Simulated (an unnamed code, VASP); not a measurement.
# RuSe2: VASP beside the unnamed code, part 2 of 2

One calculation is typed for both programs; each brings its own data sets. How far apart do they land? The cell is taken from a series of runs on this material, whose earlier steps may have relaxed, scaled, displaced or heated it; both programs get it as it stands.

VASP 6.6.1 and the unnamed code.

So far: The structure; the unnamed code: relaxation of cell and atoms, PBE with D3(BJ).

### Step 3. VASP: relaxation of cell and atoms, PBE with D3(BJ)

Level of this step: PBE with D3(BJ), no spin polarisation; plane waves and PAW (Ru_pv, Se) (VASP).

The same cell, functional, mesh and smearing now go to VASP, with its own data sets.

Lines of VASP's logs that name or quote its potential files are left out.

The input, INCAR:

```
SYSTEM = RuSe2
PREC = Accurate
ENCUT = 500
EDIFF = 1E-07
NELM = 120
ISMEAR = 0
SIGMA = 0.02
LREAL = .FALSE.
ALGO = Normal
GGA = PE
IVDW = 12
NBANDS = 64
LASPH = .TRUE.
LORBIT = 11
LWAVE = .FALSE.
LCHARG = .FALSE.
ISIF = 3
IBRION = 2
NSW = 80
EDIFFG = -0.005
GGA_COMPAT = .FALSE.
NELMIN = 4
EFERMI = MIDGAP
KPAR = 2
```

The input, POSCAR:

```
RuSe2
1.0
    5.9336000000      0.0000000000      0.0000000000
    0.0000000000      5.9336000000      0.0000000000
    0.0000000000      0.0000000000      5.9336000000
Ru Se
4 8
Direct
    0.0000000000      0.0000000000      0.0000000000
    0.5000000000      0.0000000000      0.5000000000
    0.5000000000      0.5000000000      0.0000000000
    0.0000000000      0.5000000000      0.5000000000
    0.3806500270      0.3806500270      0.3806500270
    0.1193499730      0.6193499730      0.8806500270
    0.8806500270      0.1193499730      0.6193499730
    0.6193499730      0.8806500270      0.1193499730
    0.6193499730      0.6193499730      0.6193499730
    0.8806500270      0.3806500270      0.1193499730
    0.1193499730      0.8806500270      0.3806500270
    0.3806500270      0.1193499730      0.8806500270
```

The input, KPOINTS:

```
Automatic mesh
0
Gamma
6 6 6
0 0 0
```

The projector-augmented-wave data sets are Ru_pv and Se (PBE family, release 64).

Command:

```
mpirun -np 2 vasp_std
```

Numbers of over 12 decimals in the logs are rounded to 6 here.

Output:

```text
[banner, memory and clock lines left out]
running    2 mpi-ranks, on    1 nodes
 distrk:  each k-point on    1 cores,    2 groups
 distr:  one band on    1 cores,    1 groups

 POSCAR found type information on POSCAR RuSe
 POSCAR found :  2 types and      12 ions
 LDA part: xc-table for (Slater+PW92), standard interpolation
 POSCAR, INCAR and KPOINTS ok, starting setup
 FFT: planning ... GRIDC
 FFT: planning ... GRID_SOFT
 FFT: planning ... GRID
 WAVECAR not read
 entering main loop
       N       E                     dE             d eps       ncg     rms          rms(c)
DAV:   1     0.932351523311E+03    0.93235E+03   -0.54039E+04  3488   0.151E+03
DAV:   2    -0.331552034610E+01   -0.93567E+03   -0.90410E+03  3496   0.391E+02
DAV:   3    -0.691594250087E+02   -0.65844E+02   -0.63993E+02  3728   0.911E+01
DAV:   4    -0.709475378458E+02   -0.17881E+01   -0.17791E+01  3424   0.146E+01
DAV:   5    -0.709773907073E+02   -0.29853E-01   -0.29846E-01  3912   0.188E+00    0.248E+01
DAV:   6    -0.702253314058E+02    0.75206E+00   -0.43094E+00  3240   0.116E+01    0.105E+01
DAV:   7    -0.700522526917E+02    0.17308E+00   -0.22995E+00  3248   0.850E+00    0.854E+00
DAV:   8    -0.698192635239E+02    0.23299E+00   -0.84987E-01  3152   0.541E+00    0.552E-01
DAV:   9    -0.698213306201E+02   -0.20671E-02   -0.45405E-02  3336   0.755E-01    0.356E-01
DAV:  10    -0.698210157116E+02    0.31491E-03   -0.58661E-03  3248   0.403E-01    0.965E-02
DAV:  11    -0.698210864980E+02   -0.70786E-04   -0.42166E-04  3360   0.111E-01    0.390E-02
DAV:  12    -0.698210914873E+02   -0.49893E-05   -0.69340E-05  3344   0.426E-02    0.122E-02
DAV:  13    -0.698210903996E+02    0.10877E-05   -0.10861E-05  3368   0.166E-02    0.484E-03
DAV:  14    -0.698210900573E+02    0.34235E-06   -0.10722E-06  3000   0.440E-03    0.170E-03
DAV:  15    -0.698210899218E+02    0.13551E-06   -0.14959E-07  1720   0.165E-03    0.407E-04
DAV:  16    -0.698210900263E+02   -0.10448E-06   -0.21377E-08  1536   0.565E-04    0.226E-04
DAV:  17    -0.698210900361E+02   -0.98134E-08   -0.80919E-09  1536   0.325E-04
   1 F= -.75826876E+02 E0= -.75826876E+02  d E =-.758269E+02
[...]
2 F= -.75841098E+02 E0= -.75841098E+02  d E =-.142228E-01
[...]
3 F= -.75841187E+02 E0= -.75841187E+02  d E =-.143112E-01
[...]
4 F= -.75843208E+02 E0= -.75843208E+02  d E =-.202164E-02
 trial-energy change:   -0.002022  1 .order   -0.001927   -0.011256    0.007403
 step:   0.6014(harm=  0.5943)  dis= 0.00276  next Energy=   -75.844644 (dE=-0.346E-02)
 bond charge predicted
       N       E                     dE             d eps       ncg     rms          rms(c)
DAV:   1    -0.698685513733E+02   -0.33036E-01   -0.29384E-01  3080   0.295E+00    0.100E+00
DAV:   2    -0.698619448192E+02    0.66066E-02   -0.11008E-01  3080   0.189E+00    0.550E-01
DAV:   3    -0.698551513496E+02    0.67935E-02   -0.17742E-02  3080   0.804E-01    0.140E-01
DAV:   4    -0.698548904630E+02    0.26089E-03   -0.35244E-03  3088   0.179E-01    0.619E-02
DAV:   5    -0.698548452570E+02    0.45206E-04   -0.22644E-04  3200   0.737E-02    0.334E-02
DAV:   6    -0.698548479221E+02   -0.26651E-05   -0.27504E-05  3392   0.230E-02    0.883E-03
DAV:   7    -0.698548470745E+02    0.84762E-06   -0.34698E-06  3528   0.100E-02    0.359E-03
DAV:   8    -0.698548470832E+02   -0.86802E-08   -0.47098E-07  2728   0.346E-03
   5 F= -.75844641E+02 E0= -.75844641E+02  d E =-.345448E-02
 curvature:  -0.40 expect dE=-0.604E-05 dE for cont linesearch -0.207E-06
 trial: gam= 0.02533 g(F)=  0.249E-05 g(S)=  0.125E-04 ort =-0.892E-04 (trialstep = 0.908E+00)
 search vector abs. value=  0.204E-04
 reached required accuracy - stopping structural energy minimisation
```

From OUTCAR (step 3):

```text
ion  position               nearest neighbor table
   1  0.000  0.000  0.000-   6 2.47   7 2.47   8 2.47  10 2.47  11 2.47  12 2.47
   2  0.500  0.000  0.500-   5 2.47   7 2.47   8 2.47   9 2.47  11 2.47  12 2.47
   3  0.500  0.500  0.000-   5 2.47   6 2.47   8 2.47   9 2.47  10 2.47  12 2.47
   4  0.000  0.500  0.500-   5 2.47   6 2.47   7 2.47   9 2.47  10 2.47  11 2.47
   5  0.381  0.381  0.381-   9 2.45   3 2.47   4 2.47   2 2.47
   6  0.119  0.619  0.881-  10 2.45   3 2.47   4 2.47   1 2.47
   7  0.881  0.119  0.619-  11 2.45   2 2.47   4 2.47   1 2.47
   8  0.619  0.881  0.119-  12 2.45   2 2.47   3 2.47   1 2.47
   9  0.619  0.619  0.619-   5 2.45   3 2.47   4 2.47   2 2.47
  10  0.881  0.381  0.119-   6 2.45   3 2.47   4 2.47   1 2.47
  11  0.119  0.881  0.381-   7 2.45   2 2.47   4 2.47   1 2.47
  12  0.381  0.119  0.881-   8 2.45   2 2.47   3 2.47   1 2.47

  LATTYP: Found a simple cubic cell.
 ALAT       =     5.9336000000

 Subroutine GETGRP returns: Found 24 space group operations
 (whereof  6 operations were pure point group operations)

The static configuration has the point symmetry S_6 .
 The point group associated with its full space group is T_h .

 Found     24 irreducible k-points:

   k-points           NKPTS =     24   k-points in BZ     NKDIM =     24   number of bands    NBANDS=     64

   dimension x,y,z NGX =    48 NGY =   48 NGZ =   48
   dimension x,y,z NGXF=    96 NGYF=   96 NGZF=   96

   ENCUT  =  500.0 eV  36.75 Ry    6.06 a.u.  10.82 10.82 10.82*2*pi/ulx,y,z

   NELECT =     104.0000    total number of electrons

 k-points in reciprocal lattice and weights: Automatic mesh
   0.00000000  0.00000000  0.00000000       0.005
   0.16666667  0.00000000  0.00000000       0.028
   0.33333333  0.00000000  0.00000000       0.028
   0.50000000  0.00000000  0.00000000       0.014
   0.16666667  0.16666667  0.00000000       0.056
   0.33333333  0.16666667  0.00000000       0.056
  -0.16666667  0.33333333  0.00000000       0.056
   0.50000000  0.16666667  0.00000000       0.028
  -0.16666667  0.50000000  0.00000000       0.028
[...]
0.50000000  0.50000000  0.33333333       0.028
   0.50000000  0.50000000  0.50000000       0.005

 Edisp (eV)   -6.00769

 average (electrostatic) potential at core
       1 -71.5526       2 -71.5526       3 -71.5526       4 -71.5526       5 -51.4993
       6 -51.4993       7 -51.4993       8 -51.4993       9 -51.4993      10 -51.4993
      11 -51.4993      12 -51.4993

 E-fermi :   7.3855

 k-point     1 :       0.0000    0.0000    0.0000
  band No.  band energies     occupation
    ...
     48       6.5653      2.00000
     49       6.9041      2.00000
     50       6.9120      2.00000
     51       6.9120      2.00000
     52       6.9120      2.00000
     53       7.5203      0.00000
     54       9.1473      0.00000
     55       9.1473      0.00000
     56       9.1473      0.00000
     57       9.6901      0.00000
    ...

 k-point     2 :       0.1667    0.0000    0.0000
  band No.  band energies     occupation
    ...
     48       6.5956      2.00000
     49       6.8288      2.00000
     50       6.9136      2.00000
     51       6.9777      2.00000
     52       7.0194      2.00000
     53       7.8610      0.00000
     54       9.0280      0.00000
     55       9.1366      0.00000
     56       9.2081      0.00000
     57       9.5004      0.00000
    ...

 k-point     3 :       0.3333    0.0000    0.0000
  band No.  band energies     occupation
    ...
     48       6.7338      2.00000
     49       6.8129      2.00000
     50       7.0449      2.00000
     51       7.1179      2.00000
     52       7.2506      2.00000
     53       8.5211      0.00000
     54       8.8607      0.00000
     55       9.3289      0.00000
     56       9.3666      0.00000
     57       9.5057      0.00000
    ...

 Edisp (eV)   -5.98979

  Total       0.03214     0.03214     0.03214    -0.00000     0.00000    -0.00000
  in kB       0.24582     0.24582     0.24582    -0.00000     0.00000    -0.00000
  external pressure =        0.25 kB  Pullay stress =        0.00 kB

  energy-cutoff  :      500.00
  volume of cell :      209.47
      direct lattice vectors                 reciprocal lattice vectors
     5.938884255 -0.000000000 -0.000000000     0.168381796 -0.000000000 -0.000000000
     0.000000000  5.938884255 -0.000000000     0.000000000  0.168381796  0.000000000
     0.000000000 -0.000000000  5.938884255     0.000000000  0.000000000  0.168381796

 POSITION                                       TOTAL-FORCE (eV/Angst)
 -----------------------------------------------------------------------------------
      0.00000     -0.00000     -0.00000        -0.000000      0.000000      0.000000
      2.96944     -0.00000      2.96944        -0.000000     -0.000000      0.000000
      2.96944      2.96944     -0.00000        -0.000000     -0.000000      0.000000
      0.00000      2.96944      2.96944        -0.000000     -0.000000      0.000000
      2.25116      2.25116      2.25116        -0.001467     -0.001467     -0.001467
      0.71828      3.68772      5.22061         0.001467      0.001467     -0.001467
      5.22061      0.71828      3.68772        -0.001467      0.001467      0.001467
      3.68772      5.22061      0.71828         0.001467     -0.001467      0.001467
      3.68772      3.68772      3.68772         0.001467      0.001467      0.001467
      5.22061      2.25116      0.71828        -0.001467     -0.001467      0.001467
      0.71828      5.22061      2.25116         0.001467     -0.001467     -0.001467
      2.25116      0.71828      5.22061        -0.001467      0.001467     -0.001467
 -----------------------------------------------------------------------------------
    total drift:                                0.000000      0.000000      0.000000

  FREE ENERGIE OF THE ION-ELECTRON SYSTEM (eV)
  ---------------------------------------------------
  free  energy   TOTEN  =       -75.8446412951 eV

  energy  without entropy=      -75.8446412951  energy(sigma->0) =      -75.84464130

 reached required accuracy - stopping structural energy minimisation

 total charge
# of ion       s       p       d       tot
------------------------------------------
    1        0.314   6.273   6.140  12.727
    2        0.314   6.273   6.140  12.727
    3        0.314   6.273   6.140  12.727
    4        0.314   6.273   6.140  12.727
    5        1.462   2.276   0.103   3.840
    6        1.462   2.276   0.103   3.840
    7        1.462   2.276   0.103   3.840
    8        1.462   2.276   0.103   3.840
    9        1.462   2.276   0.103   3.840
   10        1.462   2.276   0.103   3.840
   11        1.462   2.276   0.103   3.840
   12        1.462   2.276   0.103   3.840
--------------------------------------------------
tot         12.949  43.295  25.388  81.633

[... 3 further parts left out ...]
```

This run has no spin polarisation, so a moment on Ru, if there is one, isn't seen. The run keeps the 24 symmetry operations of its start, so it cannot find a distortion of lower symmetry.

### Step 4. Side by side

Known differences besides the potentials themselves: the data sets hold 192 valence electrons in the unnamed code (on its default PAW (the set named soft_2) files) and 104 in VASP; the cutoff is 420 eV in the unnamed code and 500 eV in VASP; the unnamed code adds a Pulay correction to the stress that steers its cell, VASP none. Total energies have different zeros and are not compared.

The two programs side by side:

```csv
quantity,unnamed code,VASP,difference
volume (Å³),209.36,209.47,-0.05 %
"edge a after relaxation, in the typed setting (Å)",5.938,5.939,-0.02 %
```

### Step 5. Summary of results

```yaml
difference_in_volume_relaxation_of_cell_and_atoms_pbe_with_d3_bj: -0.052 %
```

**Reading.** The difference in volume is -0.052 % (relaxation of cell and atoms, PBE with D3(BJ)), within the 1.2 % picked in this series as the mark of a large difference, as far as the stopping tolerances let one tell. The data sets hold unlike numbers of valence electrons (192 in the unnamed code and 104 in VASP), so part of the differences may come from the potentials. 3 further pairs of this series are not shown here. Such differences can come from data sets, numerical settings and the points named under the comparisons, not from the functional's error against experiment.

[Lines on the potential files, build, host, timing and source positions are cut from VASP's logs without a mark.]

[Logs are printed without paths, hosts, clocks, repeated set-up lines and the standing remarks that a program may print on its own settings, such as how far it seeks lower states.]

[Hosts, paths, dates, database ids (printed as entryN), source tags and the programs' standing remarks are cut or masked in the printed files.]

[VASP runs that did not converge can be left out without a line of their own.]
